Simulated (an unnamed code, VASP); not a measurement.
## AlGa45O69 (glassy Ga2O3): VASP beside the unnamed code

Aim: how closely do two programs agree when they are given the same cell, functional and k mesh? Of the first pair: The structure shown is the start of the unnamed-code relaxation below; VASP solves that cell, so the two are compared at the walk's first step.

Main program and level: unnamed code; plane waves, with VASP 6.6.1 beside it; PBE.

## 1. Set-up

The cell holds 115 atoms: 45 Ga, 1 Al and 69 O. Its edges and angles: a = 11.054 Å, b = 11.054 Å, c = 11.054 Å, α = 90.0°, β = 90.0°, γ = 90.0°. It derives from Ga2O3 (glassy Ga2O3). As first built, before any earlier steps moved the atoms or strained the cell (in the runner's words): 115 atoms (46 Fe, 69 O) placed at random at 4.52 g/cm^3, melted at 4500 K for 20 ps at fixed volume with the Morse and Coulomb pair potential with partial charges (Pedone, Malavasi, Menziani, Cormack and Segre, J. Phys. Chem. B 110, 11780 (2006)). Quenched from 4500 K to 300 K at 100 K/ps and fixed volume, held 5 ps. Then Fe was replaced by Ga (the potential has no terms for the new elements, so the cell is a start for a DFT relaxation). Nearest the centre at fractional (0.232, 0.072, 0.053): Al46 at 0.00 Å, O81 at 1.88 Å, O103 at 1.90 Å, O72 at 1.91 Å, O84 at 2.02 Å, O73 at 2.57 Å, Ga13 at 2.73 Å, O93 at 2.96 Å.

## 2. The unnamed code: relaxation, PBE

The unnamed code runs on its default PAW (the set named soft_2) files.

The two programs are compared at the cell with which this relaxation starts, whose forces are those of its first step.

Contents of input.yaml:

```yaml
crystal:
  lattice:
    - [11.0541, 0.0, 0.0]
    - [0.0, 11.0541, 0.0]
    - [0.0, 0.0, 11.0541]
  atoms:
    - { symbol: Ga, position: [0.40652, 0.68929, 0.64533] }
    - { symbol: Ga, position: [0.44452, 0.26461, 0.06912] }
[... 2 atom lines left out ...]
    - { symbol: Ga, position: [0.21123, 0.71509, 0.84515] }
[... 4 atom lines left out ...]
    - { symbol: Ga, position: [0.41999, 0.87144, 0.87097] }
[... 2 atom lines left out ...]
    - { symbol: Ga, position: [0.18212, 0.21779, 0.85918] }
[... 2 atom lines left out ...]
    - { symbol: Ga, position: [0.31126, 0.78613, 0.1324] }
    - { symbol: Ga, position: [0.03742, 0.87699, 0.22187] }
[... 2 atom lines left out ...]
    - { symbol: Ga, position: [0.95452, 0.28277, 0.0539] }
    - { symbol: Ga, position: [0.27022, 0.99685, 0.66227] }
[... 1 atom line left out ...]
    - { symbol: Ga, position: [0.95467, 0.1351, 0.3308] }
[... 3 atom lines left out ...]
    - { symbol: Ga, position: [0.9995, 0.95455, 0.84264] }
[... 1 atom line left out ...]
    - { symbol: Ga, position: [0.21128, 0.21278, 0.35102] }
[... 1 atom line left out ...]
    - { symbol: Ga, position: [0.54612, 0.16173, 0.81657] }
[... 2 atom lines left out ...]
    - { symbol: Ga, position: [0.18487, 0.43756, 0.03818] }
[... 6 atom lines left out ...]
    - { symbol: Ga, position: [0.72685, 0.17247, 0.0634] }
[... 2 atom lines left out ...]
    - { symbol: Ga, position: [0.39322, 0.44314, 0.25506] }
[... 1 atom line left out ...]
    - { symbol: Ga, position: [0.75541, 0.0903, 0.57986] }
[... 6 atom lines left out ...]
    - { symbol: O, position: [0.91747, 0.77733, 0.14415] }
[... 7 atom lines left out ...]
    - { symbol: O, position: [0.35915, 0.72571, 0.94799] }
[... 5 atom lines left out ...]
    - { symbol: O, position: [0.98263, 0.03095, 0.20588] }
    - { symbol: O, position: [0.20123, 0.15104, 0.69619] }
    - { symbol: O, position: [0.58361, 0.22494, 0.97491] }
[... 2 atom lines left out ...]
    - { symbol: O, position: [0.11264, 0.05306, 0.92895], spin: 0.6 }
    - { symbol: O, position: [0.12377, 0.27579, 0.02558] }
    - { symbol: O, position: [0.85941, 0.17741, 0.94908] }
[... 1 atom line left out ...]
    - { symbol: O, position: [0.05305, 0.79066, 0.83633] }
[... 4 atom lines left out ...]
    - { symbol: O, position: [0.22872, 0.10006, 0.2204], spin: 0.6 }
    - { symbol: O, position: [0.27462, 0.88242, 0.78757] }
[... 1 atom line left out ...]
    - { symbol: O, position: [0.35589, 0.93715, 0.05512], spin: 0.6 }
[... 1 atom line left out ...]
    - { symbol: O, position: [0.34783, 0.41448, 0.09129] }
[... 1 atom line left out ...]
    - { symbol: O, position: [0.5297, 0.92316, 0.25957] }
[... 1 atom line left out ...]
    - { symbol: O, position: [0.34725, 0.13921, 0.42215] }
    - { symbol: O, position: [0.07572, 0.19044, 0.45022] }
    - { symbol: O, position: [0.29771, 0.86407, 0.29601] }
    - { symbol: O, position: [0.46691, 0.12477, 0.17039] }
    - { symbol: O, position: [0.24138, 0.377, 0.32912] }
[... 2 atom lines left out ...]
    - { symbol: O, position: [0.52146, 0.00537, 0.88948] }
[... 2 atom lines left out ...]
    - { symbol: O, position: [0.22123, 0.39181, 0.83971] }
[... 2 atom lines left out ...]
    - { symbol: O, position: [0.32847, 0.17952, 0.95894], spin: 0.6 }
    - { symbol: O, position: [0.98007, 0.28065, 0.23362] }
    - { symbol: O, position: [0.53542, 0.34875, 0.21858] }
    - { symbol: O, position: [0.45415, 0.27558, 0.72914] }
[... 1 atom line left out ...]
    - { symbol: O, position: [0.01173, 0.28498, 0.76501] }
[... 2 atom lines left out ...]
    - { symbol: O, position: [0.05162, 0.82871, 0.38295] }
[... 1 atom line left out ...]
    - { symbol: O, position: [0.14237, 0.78317, 0.11516] }
[... 1 atom line left out ...]
    - { symbol: O, position: [0.97322, 0.02927, 0.69076] }
magnetization:
  spin_polarized: true
kpoints:
  mp_grid: { grid: [1, 1, 1] }
hamiltonian:
  xc: pbe
scf:
  occupations: { method: fermi_dirac, width: 0.025 }
  lower_state_search: "off"
output:
  forces: true
  eigenvalues: true
relax:
  f_tol: 0.05
  max_steps: 90
```

Launch:

```
dft run input.yaml --threads 4 --pin off --max-ram 8192MiB --backend cpu --events-out ev --progress --plain --runs-dir out
```

Numbers of over 12 decimals in the logs are rounded to 6 here.

Output:

```text
Engine: dft, x86_64-unknown-linux-gnu
Pseudopotentials: kind: paw
Pseudopotential: Ga, paw, valence charge 13, recommended cutoff 420 eV (normal), Ga.paw
Pseudopotential: Al, paw, valence charge 3, recommended cutoff 420 eV (normal), Al.paw
Pseudopotential: O, paw, valence charge 6, recommended cutoff 420 eV (normal), O.paw
Functional definition: PBE
  parameter kappa = 0.804
  parameter beta = 0.066725
  exchange = pbe_x(kappa = kappa, mu = beta*pi^2/3)
  correlation = pbe_c(beta = beta)
Crystal: 115 atoms, lattice volume = 1350.735 Å³
Basis set: ecut = 420 eV, 26529 PW (Γ), exchange–correlation on 150×150×150 points (8 copies of the dense FFT grid, shifted against one another)
Bands: 618, of which v1, the nominal top of the filled ones, is band 501 counted from 1 (500 counted from 0)
Symmetry: 1 space group operations
Space group: P1 (ITA 1), of the structure as read, at distance tolerance 1.1e-4 Å
Magnetic group: BNS 1.1 (UNI 1), of the structure as read, at distance tolerance 1.1e-4 Å
k-points: 1
Non-local potential: Ga, projectors of the file, l = 0: 2, l = 1: 2, l = 2: 3, l = 3: 1
Non-local potential: Al, projectors of the file, l = 0: 2, l = 1: 2, l = 2: 1
Non-local potential: O, projectors of the file, l = 0: 2, l = 1: 2, l = 2: 1
PAW form: soft (Blöchl's): semilocal exchange-correlation on the pseudo side does not see the compensation charge
PAW one-centre angular grid: Ga, 590 points (default); XC on 64 Gauss nodes
PAW one-centre angular grid: Al, 110 points (default); XC on 64 Gauss nodes
PAW one-centre angular grid: O, 110 points (default); XC on 64 Gauss nodes
Initial density: superposition of atomic densities (chi_scale 0.1, normalization cell, long waves kept (reshape's long-wave potential 0.23 eV rms))
Starting moments: Σ|m| = 3 μB on 5 of 115 sites
Initial wavefunctions: pseudopotential atomic-orbital guess
Functional: x = pbe(κ = 0.804, μ = 0.219515), c = pbe(β = 0.066725)
SCF iter   1: F=—  HF=-209975.577701 eV  |F-HF|=—  |Δ(HF+E_count)|=         —  Δρ=5.28e-2 (↑5.19e-2 ↓5.28e-2)  dr2=7.64e1  dr2_m=9.97e-1  M=0.000 μB ∫|m|=0.603 μB  β_m=0.30  ethr=3.10e-3  ⟨swp⟩=6.0  Hψ=4099  notcnv=0  defer=130
preconditioner: auto → Resta (q_TF=auto, 2.596 Å⁻¹)  ε∞=4.2  [insulator: Δε(μ)=1.225 eV  Ē_g=17.962 eV  σ=0.025 eV  W_gap=1.00  n_scr=388 (ndim 8)  ℏωp=32.0 eV  f_vac=0.022  D(μ)=0.00/eV (n_scr^D=0)  ε∞_Penn≈4.2]
spin=Collinear: Resta preconditioning applied to the charge; magnetization (m = ρ↑ − ρ↓) channel mixes plain (no charge-response kernel on spin).
SCF iter   2: F=—  HF=-209959.867981 eV  |F-HF|=—  |Δ(HF+E_count)|=    1.57e1  Δρ=3.43e-2 (↑3.40e-2 ↓3.43e-2)  dr2=3.19e1  dr2_m=5.47e-1  M=0.000 μB ∫|m|=0.472 μB  β_m=0.30  ethr=3.10e-3  ⟨swp⟩=3.0  Hψ=2396  notcnv=0  defer=220
SCF iter   3: F=—  HF=-209949.699476 eV  |F-HF|=—  |Δ(HF+E_count)|=    1.02e1  Δρ=1.14e-2 (↑1.14e-2 ↓1.06e-2)  dr2=2.96e0  dr2_m=3.02e-1  M=0.000 μB ∫|m|=0.370 μB  β_m=0.30  ethr=3.10e-3  ⟨swp⟩=4.0  Hψ=2034  notcnv=0  defer=220
SCF iter   4: F=—  HF=-209948.756066 eV  |F-HF|=—  |Δ(HF+E_count)|=   9.43e-1  Δρ=4.60e-3 (↑4.57e-3 ↓4.60e-3)  dr2=2.76e-1  dr2_m=1.68e-1  M=0.000 μB ∫|m|=0.288 μB  β_m=0.30  ethr=2.96e-4  ⟨swp⟩=2.0  Hψ=2300  notcnv=0  defer=220
SCF iter   5: F=—  HF=-209948.937808 eV  |F-HF|=—  |Δ(HF+E_count)|=   1.82e-1  Δρ=3.71e-3 (↑3.58e-3 ↓3.71e-3)  dr2=1.59e-1  dr2_m=9.43e-2  M=0.000 μB ∫|m|=0.227 μB  β_m=0.30  ethr=2.76e-5  ⟨swp⟩=3.0  Hψ=1891  notcnv=0  defer=220
SCF iter   6: F=—  HF=-209949.081830 eV  |F-HF|=—  |Δ(HF+E_count)|=   1.44e-1  Δρ=2.17e-3 (↑2.15e-3 ↓2.17e-3)  dr2=2.31e-2  dr2_m=5.34e-2  M=0.000 μB ∫|m|=0.180 μB  β_m=0.30  ethr=1.59e-5  ⟨swp⟩=2.0  Hψ=1894  notcnv=0  defer=220
SCF iter   7: F=—  HF=-209949.097832 eV  |F-HF|=—  |Δ(HF+E_count)|=   1.60e-2  Δρ=1.61e-3 (↑1.60e-3 ↓1.61e-3)  dr2=3.05e-3  dr2_m=3.06e-2  M=0.000 μB ∫|m|=0.143 μB  β_m=0.30  ethr=2.31e-6  ⟨swp⟩=2.0  Hψ=1964  notcnv=0  defer=220
Mixer restart at iter 7: flushing history
spin-set hold released at iteration 7 (site moments contracting): the magnetisation degrees of freedom join the quasi-Newton model from the next iteration; the mixer history was flushed
SCF iter   8: F=—  HF=-209949.108558 eV  |F-HF|=—  |Δ(HF+E_count)|=   1.07e-2  Δρ=1.22e-3 (↑1.22e-3 ↓1.22e-3)  dr2=1.92e-3  dr2_m=1.76e-2  M=0.000 μB ∫|m|=0.113 μB  β_m=0.65  ethr=3.05e-7  ⟨swp⟩=2.0  Hψ=1955  notcnv=0  defer=220
SCF iter   9: F=—  HF=-209949.123261 eV  |F-HF|=—  |Δ(HF+E_count)|=   1.47e-2  Δρ=8.84e-5 (↑8.84e-5 ↓8.21e-5)  dr2=1.98e-4  dr2_m=5.26e-5  M=-0.000 μB ∫|m|=0.013 μB  β_m=0.78  ethr=1.92e-7  ⟨swp⟩=3.0  Hψ=2355  notcnv=0  defer=220
SCF iter  10: F=—  HF=-209949.123481 eV  |F-HF|=—  |Δ(HF+E_count)|=   2.20e-4  Δρ=5.75e-5 (↑5.24e-5 ↓5.75e-5)  dr2=1.38e-4  dr2_m=5.27e-6  M=-0.000 μB ∫|m|=0.004 μB  β_m=0.72  ethr=1.97e-8  ⟨swp⟩=2.0  Hψ=2238  notcnv=0  defer=220
[...]
- { symbol: Ga, position: [0.761883, 0.791305, 0.508803] }
    - { symbol: Ga, position: [0.420755, 0.871391, 0.867362] }
    - { symbol: Ga, position: [0.790099, 0.481977, 0.972796] }
    - { symbol: Ga, position: [0.037813, 0.181151, 0.624605] }
    - { symbol: Ga, position: [0.184338, 0.217635, 0.861568] }
    - { symbol: Ga, position: [0.020320, 0.652294, 0.061470] }
    - { symbol: Ga, position: [0.758255, 0.819691, 0.034914] }
    - { symbol: Ga, position: [0.310469, 0.789104, 0.131565] }
    - { symbol: Ga, position: [0.037061, 0.876384, 0.222910] }
    - { symbol: Ga, position: [0.692900, 0.458590, 0.210571] }
    - { symbol: Ga, position: [0.644459, 0.522337, 0.729950] }
    - { symbol: Ga, position: [0.954451, 0.282566, 0.054245] }
    - { symbol: Ga, position: [0.270432, 0.997513, 0.661294] }
    - { symbol: Ga, position: [0.978492, 0.445890, 0.276555] }
    - { symbol: Ga, position: [0.952127, 0.134548, 0.331866] }
    - { symbol: Ga, position: [0.559835, 0.491242, 0.469077] }
    - { symbol: Ga, position: [0.252280, 0.486995, 0.467392] }
    - { symbol: Ga, position: [0.997609, 0.924632, 0.536661] }
    - { symbol: Ga, position: [1.004941, 0.955980, 0.845642] }
    - { symbol: Ga, position: [0.828360, 0.261367, 0.789385] }
    - { symbol: Ga, position: [0.208449, 0.211665, 0.346813] }
    - { symbol: Ga, position: [0.408248, 0.233233, 0.563760] }
    - { symbol: Ga, position: [0.546415, 0.162257, 0.816721] }
    - { symbol: Ga, position: [0.989564, 0.623785, 0.528660] }
[...]
- { symbol: Ga, position: [0.217406, 0.804902, 0.438452] }
    - { symbol: Al, position: [0.236567, 0.072866, 0.051269] }
    - { symbol: Ga, position: [0.907582, 0.701568, 0.790782] }
    - { symbol: Ga, position: [0.727347, 0.171640, 0.063155] }
    - { symbol: Ga, position: [0.374416, 0.023928, 0.287103] }
    - { symbol: Ga, position: [0.554172, 0.732924, 0.284328] }
    - { symbol: Ga, position: [0.392030, 0.440125, 0.256132] }
    - { symbol: Ga, position: [0.524433, 0.996406, 0.072182] }
    - { symbol: Ga, position: [0.754121, 0.090244, 0.579671] }
    - { symbol: O, position: [0.166736, 0.936590, 0.545307] }
    - { symbol: O, position: [0.748315, 0.412604, 0.819304] }
    - { symbol: O, position: [0.698239, 0.918054, 0.625787] }
    - { symbol: O, position: [0.158772, 0.631218, 0.480114] }
    - { symbol: O, position: [0.616248, 0.569757, 0.326645] }
    - { symbol: O, position: [0.496751, 0.550520, 0.618380] }
    - { symbol: O, position: [0.917393, 0.777196, 0.144273] }
    - { symbol: O, position: [0.135720, 0.584897, 0.941824] }
    - { symbol: O, position: [0.747331, 0.354766, 0.356753] }
    - { symbol: O, position: [0.792502, 0.868477, 0.354358] }
    - { symbol: O, position: [0.609519, 0.776659, 0.941802] }
    - { symbol: O, position: [0.643915, 0.530165, 0.053409] }
    - { symbol: O, position: [0.699933, 0.150870, 0.737323] }
    - { symbol: O, position: [0.955629, 0.424290, 0.952515] }
    - { symbol: O, position: [0.358894, 0.729365, 0.948154] }
    - { symbol: O, position: [0.394216, 0.542807, 0.388785] }
    - { symbol: O, position: [0.977374, 0.456359, 0.451085] }
    - { symbol: O, position: [0.087896, 0.520028, 0.162951] }
    - { symbol: O, position: [0.440548, 0.680692, 0.159901] }
    - { symbol: O, position: [0.282773, 0.612692, 0.727156] }
    - { symbol: O, position: [0.983341, 0.030643, 0.207763] }
    - { symbol: O, position: [0.201499, 0.150854, 0.698620] }
    - { symbol: O, position: [0.583977, 0.224857, 0.974767] }
    - { symbol: O, position: [0.502552, 0.523336, 0.844971] }
[...]
- { symbol: O, position: [0.011338, 0.284976, 0.764816] }
    - { symbol: O, position: [0.589969, 0.782155, 0.459726] }
    - { symbol: O, position: [0.851733, 0.541733, 0.214996] }
    - { symbol: O, position: [0.050975, 0.827877, 0.384059] }
    - { symbol: O, position: [0.695440, 0.984775, 0.074848] }
    - { symbol: O, position: [0.141791, 0.782285, 0.116110] }
    - { symbol: O, position: [0.988583, 0.567747, 0.703652] }
    - { symbol: O, position: [0.976092, 0.028862, 0.693335] }
```

Wall time 3 min (4 threads of Intel Xeon 6975P-C (Granite Rapids), shared host); peak memory 4.1 GiB.

Reading the cycles: dr2 is the Hartree energy of the density residual (eV), the measure of convergence; HF is the Harris–Foulkes estimate of the energy, which meets the free energy F at convergence.

## 3. VASP: single point, PBE, start cell, pair 1

The same cell, functional, mesh and smearing now go to VASP, with its own data sets.

Lines of VASP's logs that name or quote its potential files are left out.

Contents of INCAR:

```
SYSTEM = AlGa45O69
PREC = Accurate
ENCUT = 520
EDIFF = 1E-06
NELM = 200
ISMEAR = -1
SIGMA = 0.025
LREAL = Auto
ALGO = Normal
GGA = PE
NBANDS = 592
ISPIN = 2
MAGMOM = 0 0 0 -0 0 0 -0 0 -0 -0 -0 0 -0 -0 0 0 0 0 -0 0 0 -0 0 -0 0 -0 -0 -0 0 0 -0 0 -0 0 0 -0 0 0 -0 -0 -0 -0 0 0 0 0 -0 0 0 -0 0 0 0 0 -0 -0 -0 -0 0 -0 -0 0 0 -0 -0 -0 -0 -0 0 -0 -0 0 -0 0 0 -0 -0 -0 -0 -0 -0 -0 -0 0 0 0 -0 0 0 0 -0 0 0 0 0 -0 -0 -0 0 -0 0 -0 0 0 -0 -0 0 0 -0 -0 0 0 0 -0 -0
LORBIT = 11
LWAVE = .FALSE.
LCHARG = .FALSE.
ISIF = 2
LASPH = .TRUE.
GGA_COMPAT = .FALSE.
NCORE = 4
```

Contents of POSCAR:

```
AlGa45O69
1.0
   11.0541000000      0.0000000000      0.0000000000
    0.0000000000     11.0541000000      0.0000000000
    0.0000000000      0.0000000000     11.0541000000
Ga Al O
45 1 69
Direct
    0.4065188482      0.6892917560      0.6453261686
    0.4445228467      0.2646077021      0.0691236736
[... 2 atom lines left out ...]
    0.2112338408      0.7150921378      0.8451524774
[... 4 atom lines left out ...]
    0.4199889634      0.8714413656      0.8709709520
[... 2 atom lines left out ...]
    0.1821224704      0.2177924933      0.8591834704
[... 2 atom lines left out ...]
    0.3112600754      0.7861336518      0.1324033616
    0.0374159814      0.8769868194      0.2218724274
[... 2 atom lines left out ...]
    0.9545236609      0.2827729078      0.0538985535
    0.2702164808      0.9968518468      0.6622701079
[... 1 atom line left out ...]
    0.9546684036      0.1350991940      0.3308003365
[... 3 atom lines left out ...]
    0.9995024471      0.9545508002      0.8426375734
[... 1 atom line left out ...]
    0.2112790729      0.2127807782      0.3510190789
[... 1 atom line left out ...]
    0.5461231579      0.1617318461      0.8165657991
[... 2 atom lines left out ...]
    0.1848725812      0.4375571055      0.0381758804
[... 6 atom lines left out ...]
    0.3763309541      0.0222632326      0.2890963534
[... 2 atom lines left out ...]
    0.5259677405      0.9965080830      0.0721089912
[... 1 atom line left out ...]
    0.2323934106      0.0723170588      0.0525868230
[... 6 atom lines left out ...]
    0.9174695362      0.7773314879      0.1441456111
[... 7 atom lines left out ...]
    0.3591518079      0.7257126315      0.9479921477
[... 5 atom lines left out ...]
    0.9826308790      0.0309477931      0.2058783619
    0.2012285035      0.1510389810      0.6961941723
    0.5836115107      0.2249391628      0.9749142852
[... 2 atom lines left out ...]
    0.1126369401      0.0530572367      0.9289494396
    0.1237730797      0.2757890737      0.0255832677
    0.8594096308      0.1774092871      0.9490777178
[... 1 atom line left out ...]
    0.0530481903      0.7906568604      0.8363322206
[... 4 atom lines left out ...]
    0.2287205652      0.1000624203      0.2203978614
    0.2746220859      0.8824237161      0.7875720321
[... 1 atom line left out ...]
    0.3558860513      0.9371454935      0.0551198198
[... 1 atom line left out ...]
    0.3478256936      0.4144796953      0.0912873956
[... 1 atom line left out ...]
    0.5297039108      0.9231597326      0.2595688478
[... 1 atom line left out ...]
    0.3472467229      0.1392062674      0.4221510571
    0.0757185117      0.1904361278      0.4502220895
    0.2977085425      0.8640685357      0.2960078161
    0.4669127292      0.1247681856      0.1703892673
    0.2413765028      0.3770003890      0.3291177029
[... 2 atom lines left out ...]
    0.5214626247      0.0053735718      0.8894799215
[... 2 atom lines left out ...]
    0.2212301318      0.3918093739      0.8397065342
[... 2 atom lines left out ...]
    0.3284663609      0.1795171023      0.9589383125
    0.9800707430      0.2806469998      0.2336237233
    0.5354212464      0.3487484282      0.2185795316
    0.4541482346      0.2755810061      0.7291412236
[... 1 atom line left out ...]
    0.0117332031      0.2849802336      0.7650102677
[... 2 atom lines left out ...]
    0.0516188564      0.8287060910      0.3829529315
[... 1 atom line left out ...]
    0.1423725134      0.7831664269      0.1151608905
[... 1 atom line left out ...]
    0.9732226052      0.0292742060      0.6907572756
```

Contents of KPOINTS:

```
Automatic mesh
0
Gamma
1 1 1
0 0 0
```

The projector-augmented-wave data sets are Ga_d, Al and O (PBE family, release 64).

Launch:

```
mpirun -np 16 vasp_gam
```

Output:

```text
[banner, memory and clock lines left out]
running   16 mpi-ranks, on    1 nodes
[...]
LDA part: xc-table for (Slater+PW92), standard interpolation
 POSCAR, INCAR and KPOINTS ok, starting setup
[...]
entering main loop
       N       E                     dE             d eps       ncg     rms          rms(c)
DAV:   1     0.286442802758E+05    0.28644E+05   -0.34952E+05  2400   0.348E+03
DAV:   2     0.682294785797E+04   -0.21821E+05   -0.20730E+05  2368   0.102E+03
DAV:   3     0.297626259607E+03   -0.65253E+04   -0.61141E+04  3000   0.382E+02
DAV:   4    -0.678385934893E+03   -0.97601E+03   -0.94605E+03  2728   0.152E+02
[...]
DAV:  19    -0.670649356601E+03   -0.10600E-05   -0.22410E-05  2664   0.258E-02    0.362E-03
DAV:  20    -0.670649357449E+03   -0.84797E-06   -0.14204E-05  2112   0.130E-02    0.257E-03
DAV:  21    -0.670649357798E+03   -0.34845E-06   -0.74121E-06  1896   0.975E-03
   1 F= -.67064936E+03 E0= -.67064936E+03  d E =-.516858E-07  mag=     0.0000
```

Hardware: 16 MPI ranks of Intel Xeon Platinum 8488C (Sapphire Rapids), shared host.

OUTCAR, selected parts (step 3):

```text
 magnetization (x)
# of ion       s       p       d       tot
------------------------------------------
    1       -0.000   0.000  -0.000  -0.000
    2       -0.000  -0.000  -0.000  -0.000
    3       -0.000  -0.000  -0.000  -0.000
    4       -0.000  -0.000  -0.000  -0.000
    5       -0.000   0.000  -0.000  -0.000
    6        0.000   0.000   0.000   0.000
[...]
113        0.000  -0.000   0.000  -0.000
  114        0.000  -0.000   0.000   0.000
  115        0.000   0.000   0.000   0.000
--------------------------------------------------
tot          0.000   0.000  -0.000   0.000
```

The run ends at a pressure of -4.40 GPa, with forces up to 1.3 eV/Å.

## 4. Side by side

Known differences besides the potentials themselves: the cutoff is 420 eV in the unnamed code and 520 eV in VASP (PREC = Accurate, projectors in real space). Total energies have different zeros and are not compared.

Forces on 9 of the 115 atoms, those with the largest forces and the largest differences (eV/Å; atoms numbered as in POSCAR):

```tsv
atom	unnamed code x, y, z	VASP x, y, z
Ga6	0.025, 0.010, 0.010	0.026, 0.052, -0.027
Ga27	0.037, 0.083, -0.007	0.024, 0.106, 0.012
Al46	0.448, 0.479, -0.343	0.431, 0.479, -0.336
O62	0.002, -0.002, -0.012	0.016, 0.055, -0.001
O72	0.681, -0.057, 0.843	0.703, -0.060, 0.873
O73	0.076, -0.193, 0.064	0.092, -0.237, 0.082
O81	-0.006, -0.125, -1.220	-0.038, -0.129, -1.271
O84	-0.667, 0.661, 0.006	-0.693, 0.691, -0.010
O103	-0.634, -0.745, 0.709	-0.616, -0.767, 0.707
```

The forces differ by 18 meV/Å r.m.s., which is 13.4 % of the r.m.s. force of 0.133 eV/Å (both taken over all components). Moments aren't recorded for both runs of this pair, so they may hold unlike magnetic states.

(Part 1 of 2 ends here.)

[Lines on the potential files, build, host, timing and source positions are cut from VASP's logs without a mark.]

[Logs are printed without paths, hosts, clocks, repeated set-up lines and the standing remarks that a program may print on its own settings, such as how far it seeks lower states.]

[Hosts, paths, dates, database ids (printed as entryN), source tags and the programs' standing remarks are cut or masked in the printed files.]

[VASP runs that did not converge can be left out without a line of their own.]
